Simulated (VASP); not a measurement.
# CrGa15P16 (a cell with a defect) in VASP: single point with PBE

Aim: the single point of CrGa15P16 (a cell with a defect) with PBE.

Program: VASP 6.6.1. These are calculated values, not measurements. Logs are shortened: lines on timing, memory, paths and dates and some standing lists are left out, and cuts for length are marked.

## Step 1: The cell of the first run

The cell holds a defect, 32 atoms: a = 9.535 Å, b = 9.535 Å, c = 9.535 Å, α = 109.47°, β = 109.47°, γ = 109.47°.

## Step 2: Single point, PBE, collinear spin, ferromagnetic start

File INCAR:

```
SYSTEM = CrGa15P16
PREC = Accurate
ENCUT = 520
EDIFF = 1E-6
ISMEAR = 0
SIGMA = 0.01
LREAL = Auto
LASPH = .True.
NELM = 150
ALGO = Normal
ISIF = 2
LWAVE = .False.
LCHARG = .False.
ISPIN = 2
MAGMOM = 3 0 0 0 0 0 0 0 0 0 0 0 0 0 0 0 0 0 0 0 0 0 0 0 0 0 0 0 0 0 0 0
LORBIT = 11
LMAXMIX = 4
GGA = PE
NBANDS = 170
KPAR = 2
```

File KPOINTS:

```
Automatic mesh
0
Gamma
  2 2 2
  0.5 0.5 0.5
```

File POSCAR:

```
CrGa15P16
1.0
    5.5051169748      5.5051169748     -5.5051169748
   -5.5051169748     -5.5051169748     -5.5051169748
   -5.5051169748      5.5051169748      5.5051169748
Cr Ga P
1 15 16
Direct
    0.2500000000      0.5000000000      0.2500000000
    0.4996343494      0.2503080403      0.2500000000
    0.7500000000      0.0000000000      0.2500000000
    0.7500000000      0.5000000000      0.7500000000
    0.0003080403      0.5000000000      0.4996343494
    0.2500000000      0.2503080403      0.4996343494
    0.4996919597     -0.0006736909      0.4996919597
    0.7493263091      0.7496919597      0.4996919597
    1.0003080403      0.7496343494      0.2500000000
    0.4996343494      0.5000000000      0.0003080403
    0.7506736909      0.2503656506      0.0003656506
    0.0003656506      0.2503656506      0.7506736909
    0.2500000000      1.0000000000      0.7500000000
    0.4996919597      0.7496919597      0.7493263091
    0.0003656506      0.0006736909      0.0003656506
    0.2500000000      0.7496343494      0.0003080403
    0.2500000000      0.5000000000      0.0039573479
    0.5001247017      0.2501041195      0.0001041195
    0.7499794178     -0.0000205822     -0.0001247017
    0.7500205822      0.5000000000      0.4998958805
    0.0039573479      0.5000000000      0.2500000000
    0.2500000000      0.2539573479      0.2500000000
    0.4998958805      0.0000205822      0.2500000000
    0.7500205822      0.7498958805      0.2500000000
    0.0001041195      0.7501247017      0.0001041195
    0.4998958805      0.5000000000      0.7500205822
    0.7499794178      0.2498752983      0.7499794178
    0.0001041195      0.2501041195      0.5001247017
    0.2500000000      0.0000205822      0.4998958805
    0.4960426521      0.7460426521      0.4960426521
   -0.0001247017     -0.0000205822      0.7499794178
    0.2500000000      0.7498958805      0.7500205822
```

Potentials or basis: VASP PAW PBE potentials, release 64 (Cr_pv, Ga_d, P).

Launch:

```
$ cat potpaw_PBE.64/Cr_pv/POTCAR potpaw_PBE.64/Ga_d/POTCAR potpaw_PBE.64/P/POTCAR > POTCAR
$ mpirun -np 4 vasp_std > vasp.out
```

OUTCAR:

```text
SYSTEM = CrGa15P16
   PREC = Accurate
   ENCUT = 520
   EDIFF = 1E-6
   ISMEAR = 0
   LREAL = Auto
   LASPH = .True.
   NELM = 150
   ISIF = 2
   ISPIN = 2
   LORBIT = 11
   GGA = PE

 ion  position               nearest neighbor table
   1  0.250  0.500  0.250-  17 2.35  21 2.35  22 2.35  30 2.35
   2  0.500  0.250  0.250-  18 2.38  20 2.38  23 2.39  22 2.39
   3  0.750  0.000  0.250-  19 2.38  23 2.38  24 2.38  28 2.38
   4  0.750  0.500  0.750-  20 2.38  25 2.38  26 2.38  27 2.38
   5  0.000  0.500  0.500-  28 2.38  32 2.38  20 2.39  21 2.39
   6  0.250  0.250  0.500-  26 2.38  28 2.38  29 2.39  22 2.39
[... 24 lines left out ...]
  31  1.000  1.000  0.750-  12 2.38  15 2.38  13 2.38   8 2.39
  32  0.250  0.750  0.750-   5 2.38  14 2.38  13 2.38  16 2.39

  LATTYP: Found a body centered cubic cell.
 ALAT       =    11.0102339496

  Lattice vectors:

 A1 = (   5.5051169748,   5.5051169748,  -5.5051169748)
 A2 = (  -5.5051169748,  -5.5051169748,  -5.5051169748)
 A3 = (  -5.5051169748,   5.5051169748,   5.5051169748)

Analysis of symmetry for initial positions (statically):
=====================================================================
 Subroutine PRICEL returns:
 Original cell was already a primitive cell.

 Routine SETGRP: Setting up the symmetry group for a
 body centered cubic supercell.

 Subroutine GETGRP returns: Found 24 space group operations
 (whereof  2 operations were pure point group operations)
 out of a pool of 48 trial point group operations.

The static configuration has the point symmetry C_1h.
 The point group associated with its full space group is T_d .

Analysis of symmetry for dynamics (positions and initial velocities):
=====================================================================
 Subroutine PRICEL returns:
 Original cell was already a primitive cell.

 Routine SETGRP: Setting up the symmetry group for a
 body centered cubic supercell.

 Subroutine GETGRP returns: Found 24 space group operations
 (whereof  2 operations were pure point group operations)
 out of a pool of 48 trial point group operations.

The dynamic configuration has the point symmetry C_1h.
 The point group associated with its full space group is T_d .

Analysis of structural, dynamic, and magnetic symmetry:
=====================================================================
 Subroutine PRICEL returns:
 Original cell was already a primitive cell.

 Routine SETGRP: Setting up the symmetry group for a
 body centered cubic supercell.

 Subroutine GETGRP returns: Found 24 space group operations
 (whereof  2 operations were pure point group operations)
 out of a pool of 48 trial point group operations.

The overall configuration has the point symmetry C_1h.
 The point group associated with its full space group is T_d .

 Subroutine INISYM returns: Found 24 space group operations
 (whereof  2 operations are pure point group operations),
 and found     1 'primitive' translations

----------------------------------------------------------------------------------------

                                     Primitive cell

  volume of cell :     667.3592

  direct lattice vectors                    reciprocal lattice vectors
     5.505116975  5.505116975 -5.505116975     0.000000000  0.090824591 -0.090824591
    -5.505116975 -5.505116975 -5.505116975    -0.090824591  0.000000000 -0.090824591
    -5.505116975  5.505116975  5.505116975    -0.090824591  0.090824591  0.000000000

  length of vectors
     9.535142302  9.535142302  9.535142302     0.128445369  0.128445369  0.128445369

  position of ions in fractional coordinates (direct lattice)
     0.250000000  0.500000000  0.250000000
     0.499634349  0.250308040  0.250000000
     0.750000000  0.000000000  0.250000000
     0.750000000  0.500000000  0.750000000
     0.000308040  0.500000000  0.499634349
     0.250000000  0.250308040  0.499634349
[... 24 lines left out ...]
     0.999875298  0.999979418  0.749979418
     0.250000000  0.749895880  0.750020582

  ion indices of the primitive-cell ions
   primitive index   ion index
                 1           1
                 2           2
                 3           3
                 4           4
                 5           5
[... 61 lines left out ...]
   dimension x,y,z NGX =    72 NGY =   72 NGZ =   72
   dimension x,y,z NGXF=   144 NGYF=  144 NGZF=  144
   ions per type =               1  15  16
   NGX,Y,Z   is equivalent  to a cutoff of  12.55, 12.55, 12.55 a.u.
   NGXF,Y,Z  is equivalent  to a cutoff of  25.11, 25.11, 25.11 a.u.
 SYSTEM =  CrGa15P16
   PREC   = accura    normal or accurate (medium, high low for compatibility)
   ISTART =      0    job   : 0-new  1-cont  2-samecut
   ICHARG =      2    charge: 1-file 2-atom 10-const
   ISPIN  =      2    spin polarized calculation?
   LNONCOLLINEAR =      F non collinear calculations
   LSORBIT =      F    spin-orbit coupling
   LASPH  =      T    aspherical Exc in radial PAW
   ENCUT  =  520.0 eV  38.22 Ry    6.18 a.u.  17.73 17.73 17.73*2*pi/ulx,y,z
   NELM   =    150;   NELMIN=  2; NELMDL= -5     # of ELM steps
   EDIFF  = 0.1E-05   stopping-criterion for ELM
   LREAL  =      T    real-space projection
   EDIFFG = 0.1E-04   stopping-criterion for IOM
   NSW    =      0    number of steps for IOM
   IBRION =     -1    ionic relax: 0-MD 1-quasi-New 2-CG
   NFREE  =      0    steps in history (QN), initial steepest desc. (CG)
   ISIF   =      2    stress and relaxation
   ISYM   =      2    0-nonsym 1-usesym 2-fastsym
   POTIM  = 0.5000    time-step for ionic-motion
   TEBEG  =    0.0;   TEEND  =   0.0 temperature during run
   PSTRESS=    0.0 pullay stress
   NELECT =     287.0000    total number of electrons
   NUPDOWN=      -1.0000    fix difference up-down
   EMIN   =  10.00;   EMAX   =-10.00  energy-range for DOS
   EFERMI =   0.00;   METHOD = LEGACY
   ISMEAR =     0;   SIGMA  =   0.01  broadening in eV -4-tet -1-fermi 0-gaus
   EFERMI_NEDOS =   21; number of points for ismear=-14 and -15
   IALGO  =     38    algorithm
   IMIX   =      4    mixing-type and parameters
     AMIX     =   0.40;   BMIX     =  1.00
     AMIX_MAG =   1.60;   BMIX_MAG =  1.00
  volume/ion in A,a.u.               =      20.85       140.74
  Fermi-wavevector in a.u.,A,eV,Ry     =   1.235707  2.335148 20.775720  1.526972
  Thomas-Fermi vector in A             =   2.370346
   LORBIT       =     11    0 simple, 1 ext, 2 COOP (PROOUT), +10 PAW based schemes
   GGA     = PE    functional components
   LHFCALC =     F    Hartree Fock is set to
   AEXX    =    0.0000 exact exchange contribution
   IVDW    =     0    specifies the selected vdW correction
   LEPSILON=     F    determine dielectric tensor
   LRPA    =     F    only Hartree local field effects (RPA)
 spin polarized calculation
 Gauss-broadening in eV      SIGMA  =   0.01
  energy-cutoff  :      520.00
  volume of cell :      667.36
 maximum number of plane-waves:     17968
 NGX is ok and might be reduce to    70
   NGX = 35   NGY = 35   NGZ = 35

 number of electron     287.0000136 magnetization       3.0000332

 Free energy of the ion-electron system (eV)
  ---------------------------------------------------
  ext. energy  EPLUGINS =         0.00000000
  ---------------------------------------------------
  free energy    TOTEN  =      -150.96569213 eV

  energy without entropy =     -150.96304206  energy(sigma->0) =     -150.96436710

 E-fermi :   4.9826     XC(G=0):  -9.7027

 val. band max:        4.7720319459   @ k =  -0.2500   0.2500   0.2500
 cond. band min:       4.9894614606   @ k =  -0.2500   0.2500   0.2500
 fundamental gap:      0.2174295146
 Fermi energy:         4.9826334788

 spin component 1

 k-point     1 :       0.2500    0.2500    0.2500
  band No.  band energies     occupation
      1     -39.4036      1.00000
      2     -39.4036      1.00000
      3     -39.4036      1.00000
      4     -10.2355      1.00000
      5     -10.2355      1.00000
      6     -10.2355      1.00000
[... 305 lines left out ...]
    154       7.2742      0.00000
    155       7.2742      0.00000
 Fermi energy:         4.9826334788

 spin component 2

 k-point     1 :       0.2500    0.2500    0.2500
  band No.  band energies     occupation
      1     -36.6300      1.00000
      2     -36.6300      1.00000
      3     -36.6300      1.00000
      4     -10.2339      1.00000
      5     -10.2339      1.00000
      6     -10.2339      1.00000
[... 305 lines left out ...]
    154       7.3404      0.00000
    155       7.3709      0.00000
 [bands above 155 left out]

------------------------ aborting loop because EDIFF is reached ----------------------------------------

  FORCE on cell =-STRESS in cart. coord.  units (eV):
  Direction    XX          YY          ZZ          XY          YZ          ZX
  --------------------------------------------------------------------------------------
  -------------------------------------------------------------------------------------
  Total       -0.2297290     -0.2297290     -0.2297290     -0.0000000      0.0000000     -0.0000000
  in kB       -0.5515269     -0.5515269     -0.5515269     -0.0000000      0.0000000     -0.0000000
  external PRESSURE =      -0.5515269 kB  Pullay stress =       0.0000000 kB

 VOLUME and BASIS-vectors are now :
 -----------------------------------------------------------------------------
  energy-cutoff  :      520.00
  volume of cell :      667.36
      direct lattice vectors                 reciprocal lattice vectors
     5.505116975  5.505116975 -5.505116975     0.000000000  0.090824591 -0.090824591
    -5.505116975 -5.505116975 -5.505116975    -0.090824591  0.000000000 -0.090824591
    -5.505116975  5.505116975  5.505116975    -0.090824591  0.090824591  0.000000000

 POSITION                                       TOTAL-FORCE (eV/Angst)
 -----------------------------------------------------------------------------------
     -2.75256      0.00000     -2.75256        -0.000000     -0.000000      0.000000
     -0.00371      2.74885     -2.75224         0.002637      0.002637     -0.002122
      2.75256      5.50512     -2.75256        -0.000000     -0.000000      0.000000
     -2.75256      5.50512     -2.75256        -0.000000     -0.000000      0.000000
     -5.50141     -0.00032     -0.00371        -0.002637      0.002122      0.002637
     -2.75224      2.74885     -0.00371        -0.002122      0.002637      0.002637
[... 24 lines left out ...]
     -4.12930      4.12815     -6.88071        -0.004192      0.001637     -0.001637
     -6.88094      1.37697     -1.37559         0.004192     -0.001637     -0.001637
 -----------------------------------------------------------------------------------
    total drift:                               -0.000033      0.000033     -0.000033

  FREE ENERGIE OF THE ION-ELECTRON SYSTEM (eV)
  ---------------------------------------------------
  free  energy   TOTEN  =      -150.9656921289 eV

  energy  without entropy=     -150.9630420637  energy(sigma->0) =     -150.96436710

 total charge

# of ion       s       p       d       tot
------------------------------------------
    1        0.343   6.255   4.129  10.727
    2        0.863   0.809  10.005  11.676
    3        0.862   0.813  10.006  11.681
    4        0.862   0.813  10.006  11.681
    5        0.863   0.809  10.005  11.676
    6        0.863   0.809  10.005  11.676
[... 24 lines left out ...]
   31        1.025   1.501   0.000   2.526
   32        1.025   1.501   0.000   2.526
--------------------------------------------------
tot         29.703  42.423 154.204 226.329

 magnetization (x)

# of ion       s       p       d       tot
------------------------------------------
    1        0.031   0.029   2.699   2.760
    2        0.006   0.005  -0.000   0.010
    3        0.004  -0.001   0.000   0.003
    4        0.004  -0.001   0.000   0.003
    5        0.006   0.005  -0.000   0.010
    6        0.006   0.005  -0.000   0.010
[... 24 lines left out ...]
   31        0.002  -0.002   0.000  -0.000
   32        0.002  -0.002   0.000  -0.000
--------------------------------------------------
tot          0.115  -0.153   2.696   2.658
```

Run time: 7 min. Hardware: 4 MPI ranks of Intel Xeon Platinum 8488C (Sapphire Rapids), shared host; peak memory 0.74 GiB.

Results:

| Item | Value |
| --- | --- |
| Free energy | -150.9657 eV |
| Pressure | -0.1 GPa |
| Largest force | 0.013 eV/Å |
| Band gap on the k mesh | zero (filled and empty bands overlap) |
| Net moment | 3.00 μB per cell |
| Site moments | Cr +2.76; Ga +0.01, +0.00 (each value once); P -0.06, -0.00 (each value once) μB |
| Valence electrons inside the program's atomic spheres | Cr 10.73; Ga 11.68; P 2.53 |

Forces on the atoms (eV/Å):
```
Cr   0.000  0.000  0.000
Ga   0.003  0.003 -0.002
Ga   0.000  0.000  0.000
Ga   0.000  0.000  0.000
Ga  -0.003  0.002  0.003
Ga  -0.002  0.003  0.003
Ga  -0.003 -0.002 -0.003
Ga   0.002  0.003 -0.003
Ga  -0.003 -0.003 -0.002
Ga   0.003  0.002 -0.003
Ga   0.002 -0.003  0.003
Ga   0.003 -0.003  0.002
Ga   0.000  0.000  0.000
Ga  -0.003  0.003  0.002
Ga   0.003 -0.002  0.003
Ga  -0.002 -0.003 -0.003
P    0.007 -0.007 -0.007
P   -0.004 -0.002  0.002
P   -0.002  0.002 -0.004
P   -0.002 -0.004  0.002
P   -0.007 -0.007  0.007
P    0.007  0.007  0.007
P    0.002  0.002  0.004
P   -0.002 -0.002  0.004
P    0.002  0.004  0.002
P    0.002 -0.004 -0.002
P   -0.002  0.004 -0.002
P    0.002 -0.002 -0.004
P    0.004  0.002  0.002
P   -0.007  0.007 -0.007
P   -0.004  0.002 -0.002
P    0.004 -0.002 -0.002
```

Caveat: the k points lie up to 0.40 Å⁻¹ apart.

The gap in the log of VASP goes by the Fermi energy; the results here count the filled bands.